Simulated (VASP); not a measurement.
# Li2HfN2 (P-3m1) in VASP: single point with PBE

Aim: the single point of Li2HfN2 with PBE.

All numbers are computed with VASP 6.6.1; they aren't measurements. Logs are shortened: lines on timing, memory, paths and dates and some standing lists are left out, and cuts for length are marked.

## (1) The crystal as given

The structure is trigonal, space group P-3m1 (No. 164). Conventional cell: a = 3.237 Å, b = 3.237 Å, c = 5.424 Å, α = 90.00°, β = 90.00°, γ = 120.00°. Li (site symmetry 3m) is surrounded by 4 N at 2.06 to 2.14 Å and 3 Li at 2.26 Å. Hf (site symmetry -3m) has 6 N at 2.23 Å as nearest neighbours. N (site symmetry 3m) is surrounded by 4 Li at 2.06 to 2.14 Å and 3 Hf at 2.23 Å.

The cell comes from a database or a generator and needn't be the stable form of this composition.

## (2) Single point, PBE

Input file INCAR:

```
SYSTEM = Li2HfN2
ALGO = Fast
EDIFF = 1E-6
ENCUT = 520
GGA = PE
ISIF = 2
ISMEAR = 0
LASPH = .TRUE.
LCHARG = .TRUE.
LELF = .TRUE.
LREAL = .FALSE.
LVHAR = .TRUE.
LWAVE = .FALSE.
NBANDS = 21
NELM = 100
PREC = Accurate
SIGMA = 0.01
```

Input file KPOINTS:

```
k-points
0
G
  6 6 3
  0 0 0
```

Input file POSCAR:

```
Li2HfN2
1.0
    3.2371209878     -0.0000002887      0.0000000000
   -1.6185602439      2.8034291549      0.0000000000
    0.0000000000      0.0000000000      5.4235950000
Li Hf N
2 1 2
Direct
    0.6666666667      0.3333333333      0.3827931033
    0.3333333333      0.6666666667      0.6172068967
    0.0000000000      0.0000000000      0.0000000000
    0.6666666667      0.3333333333      0.7764590098
    0.3333333333      0.6666666667      0.2235409902
```

Potentials or basis: VASP PAW PBE potentials, release 64 (Li_sv, Hf_pv, N).

Run with:

```console
$ cat potpaw_PBE.64/Li_sv/POTCAR potpaw_PBE.64/Hf_pv/POTCAR potpaw_PBE.64/N/POTCAR > POTCAR
$ mpirun -np 1 vasp_std > vasp.out
```

OUTCAR:

```text
SYSTEM = Li2HfN2
   EDIFF = 1E-6
   ENCUT = 520
   GGA = PE
   ISIF = 2
   ISMEAR = 0
   LASPH = .TRUE.
   LREAL = .FALSE.
   NELM = 100
   PREC = Accurate

 ion  position               nearest neighbor table
   1  0.667  0.333  0.383-   5 2.06   5 2.06   5 2.06   4 2.14   2 2.26   2 2.26   2 2.26   3 2.79
                             3 2.79   3 2.79
   2  0.333  0.667  0.617-   4 2.06   4 2.06   4 2.06   5 2.14   1 2.26   1 2.26   1 2.26   3 2.79
                             3 2.79   3 2.79
   3  0.000  0.000  0.000-   4 2.23   5 2.23   4 2.23   5 2.23   4 2.23   5 2.23   1 2.79   2 2.79
                             2 2.79   1 2.79   1 2.79   2 2.79
   4  0.667  0.333  0.776-   2 2.06   2 2.06   2 2.06   1 2.14   3 2.23   3 2.23   3 2.23
   5  0.333  0.667  0.224-   1 2.06   1 2.06   1 2.06   2 2.14   3 2.23   3 2.23   3 2.23

  LATTYP: Found a hexagonal cell.
 ALAT       =     3.2371209878
 C/A-ratio  =     1.6754378414

  Lattice vectors:

 A1 = (   3.2371209878,  -0.0000002887,   0.0000000000)
 A2 = (  -1.6185602439,   2.8034291549,   0.0000000000)
 A3 = (   0.0000000000,   0.0000000000,   5.4235950000)

Analysis of symmetry for initial positions (statically):
=====================================================================
 Subroutine PRICEL returns:
 Original cell was already a primitive cell.

 Routine SETGRP: Setting up the symmetry group for a
 hexagonal supercell.

 Subroutine GETGRP returns: Found 12 space group operations
 (whereof 12 operations were pure point group operations)
 out of a pool of 24 trial point group operations.

The static configuration has the point symmetry D_3d.

Analysis of symmetry for dynamics (positions and initial velocities):
=====================================================================
 Subroutine PRICEL returns:
 Original cell was already a primitive cell.

 Routine SETGRP: Setting up the symmetry group for a
 hexagonal supercell.

 Subroutine GETGRP returns: Found 12 space group operations
 (whereof 12 operations were pure point group operations)
 out of a pool of 24 trial point group operations.

The dynamic configuration has the point symmetry D_3d.

 Subroutine INISYM returns: Found 12 space group operations
 (whereof 12 operations are pure point group operations),
 and found     1 'primitive' translations

----------------------------------------------------------------------------------------

                                     Primitive cell
[... 91 lines left out ...]
   EDIFFG = 0.1E-04   stopping-criterion for IOM
   NSW    =      0    number of steps for IOM
   IBRION =     -1    ionic relax: 0-MD 1-quasi-New 2-CG
   NFREE  =      0    steps in history (QN), initial steepest desc. (CG)
   ISIF   =      2    stress and relaxation
   ISYM   =      2    0-nonsym 1-usesym 2-fastsym
   POTIM  = 0.5000    time-step for ionic-motion
   TEBEG  =    0.0;   TEEND  =   0.0 temperature during run
   PSTRESS=    0.0 pullay stress
   NELECT =      26.0000    total number of electrons
   NUPDOWN=      -1.0000    fix difference up-down
   EMIN   =  10.00;   EMAX   =-10.00  energy-range for DOS
   EFERMI =   0.00;   METHOD = LEGACY
   ISMEAR =     0;   SIGMA  =   0.01  broadening in eV -4-tet -1-fermi 0-gaus
   EFERMI_NEDOS =   21; number of points for ismear=-14 and -15
   IALGO  =     68    algorithm
   IMIX   =      4    mixing-type and parameters
     AMIX     =   0.40;   BMIX     =  1.00
     AMIX_MAG =   1.60;   BMIX_MAG =  1.00
  volume/ion in A,a.u.               =       9.84        66.43
  Fermi-wavevector in a.u.,A,eV,Ry     =   1.323389  2.500842 23.828661  1.751357
  Thomas-Fermi vector in A             =   2.453000
   LORBIT       =      0    0 simple, 1 ext, 2 COOP (PROOUT), +10 PAW based schemes
   GGA     = PE    functional components
   LHFCALC =     F    Hartree Fock is set to
   AEXX    =    0.0000 exact exchange contribution
   IVDW    =     0    specifies the selected vdW correction
   LEPSILON=     F    determine dielectric tensor
   LRPA    =     F    only Hartree local field effects (RPA)
 non-spin polarized calculation
 RMM-DIIS sequential band-by-band and
 Gauss-broadening in eV      SIGMA  =   0.01
  energy-cutoff  :      520.00
  volume of cell :       49.22
 maximum number of plane-waves:      1350
   NGX = 13   NGY = 13   NGZ = 21

 number of electron      26.0000015 magnetization

 Free energy of the ion-electron system (eV)
  ---------------------------------------------------
  ext. energy  EPLUGINS =         0.00000000
  ---------------------------------------------------
  free energy    TOTEN  =       -36.48049338 eV

  energy without entropy =      -36.48049338  energy(sigma->0) =      -36.48049338

 E-fermi :   4.4270     XC(G=0): -11.1134

 val. band max:        4.3399176960   @ k =   0.0000   0.0000   0.0000
 cond. band min:       6.2390618375   @ k =   0.5000   0.0000   0.3333
 fundamental gap:      1.8991441414
 Fermi energy:         4.4269882769

 k-point     1 :       0.0000    0.0000    0.0000
  band No.  band energies     occupation
      1     -40.0519      2.00000
      2     -39.8587      2.00000
      3     -25.4973      2.00000
      4     -25.0909      2.00000
      5     -25.0909      2.00000
      6      -9.6842      2.00000
[... 397 lines left out ...]
     20      14.9038      0.00000
     21      14.9038      0.00000

------------------------ aborting loop because EDIFF is reached ----------------------------------------

  FORCE on cell =-STRESS in cart. coord.  units (eV):
  Direction    XX          YY          ZZ          XY          YZ          ZX
  --------------------------------------------------------------------------------------
  -------------------------------------------------------------------------------------
  Total        0.6588802      0.6588802      0.4550673     -0.0000000     -0.0000000      0.0000000
  in kB       21.4477280     21.4477280     14.8132526     -0.0000000     -0.0000000      0.0000000
  external PRESSURE =      19.2362362 kB  Pullay stress =       0.0000000 kB

 VOLUME and BASIS-vectors are now :
 -----------------------------------------------------------------------------
  energy-cutoff  :      520.00
  volume of cell :       49.22
      direct lattice vectors                 reciprocal lattice vectors
     3.237120988 -0.000000289  0.000000000     0.308916489  0.178352982  0.000000000
    -1.618560244  2.803429155  0.000000000     0.000000032  0.356706018  0.000000000
     0.000000000  0.000000000  5.423595000     0.000000000  0.000000000  0.184379549

 POSITION                                       TOTAL-FORCE (eV/Angst)
 -----------------------------------------------------------------------------------
      1.61856      0.93448      2.07611         0.000000      0.000000      0.024368
      0.00000      1.86895      3.34748         0.000000      0.000000     -0.024368
      0.00000      0.00000      0.00000        -0.000000      0.000000      0.000000
      1.61856      0.93448      4.21120        -0.000000      0.000000      0.148504
      0.00000      1.86895      1.21240         0.000000     -0.000000     -0.148504
 -----------------------------------------------------------------------------------
    total drift:                                0.000000      0.000000     -0.000000

  FREE ENERGIE OF THE ION-ELECTRON SYSTEM (eV)
  ---------------------------------------------------
  free  energy   TOTEN  =       -36.4804933761 eV

  energy  without entropy=      -36.4804933761  energy(sigma->0) =      -36.48049338
```

OSZICAR:

```text
N       E                     dE             d eps       ncg     rms          rms(c)
DAV:   1     0.124435310875E+03    0.12444E+03   -0.13422E+04   714   0.131E+03
DAV:   2    -0.302312306401E+02   -0.15467E+03   -0.14833E+03   913   0.323E+02
DAV:   3    -0.425898295746E+02   -0.12359E+02   -0.12275E+02  1204   0.657E+01
DAV:   4    -0.431376371531E+02   -0.54781E+00   -0.54639E+00  1003   0.131E+01
[... 13 lines left out ...]
RMM:  18    -0.364804845797E+02   -0.93572E-05   -0.84342E-05  1171   0.440E-02    0.192E-03
RMM:  19    -0.364804892423E+02   -0.46626E-05   -0.42893E-05  1097   0.308E-02    0.111E-03
RMM:  20    -0.364804916112E+02   -0.23689E-05   -0.20249E-05   982   0.227E-02    0.945E-04
RMM:  21    -0.364804927081E+02   -0.10969E-05   -0.97030E-06   900   0.175E-02    0.617E-04
RMM:  22    -0.364804933761E+02   -0.66807E-06   -0.61124E-06   862   0.149E-02
   1 F= -.36480493E+02 E0= -.36480493E+02  d E =-.124082E-36
```

Wall time 12 s (1 thread of Intel Xeon 6975P-C (Granite Rapids), shared host); peak memory 0.16 GiB.

What came out:

```yaml
Free_energy: -36.4805 eV
Largest_force: 0.149 eV/Å
Band_gap_on_the_k_mesh: 1.90 eV, indirect (least direct gap 2.79 eV)
```

Forces in eV/Å, atoms in the order of the input:
```
Li   0.000  0.000  0.024
Li   0.000  0.000 -0.024
Hf   0.000  0.000  0.000
N    0.000  0.000  0.149
N    0.000  0.000 -0.149
```

Levels at points of the mesh, in eV from the valence-band top:
| k point | band 10 | band 11 | band 12 | band 13 | band 14 | band 15 | band 16 | band 17 |
| --- | --- | --- | --- | --- | --- | --- | --- | --- |
| (0.00, 0.00, 0.00) | -2.76 | -0.39 | 0.00 | 0.00 | 3.52 | 3.52 | 3.90 | 4.72 |
| (0.50, 0.00, 0.00) | -2.62 | -2.48 | -1.41 | -1.21 | 2.03 | 5.81 | 6.23 | 6.94 |

Caveat: the cutoff is under 1.25 times the usual one of these potentials, so pressure, stress and relaxed cells hold a basis-set (Pulay) error; spin-orbit coupling is left out, which moves the levels of the heavy elements; an odd mesh through Γ misses points on the zone boundary, where band edges often lie.
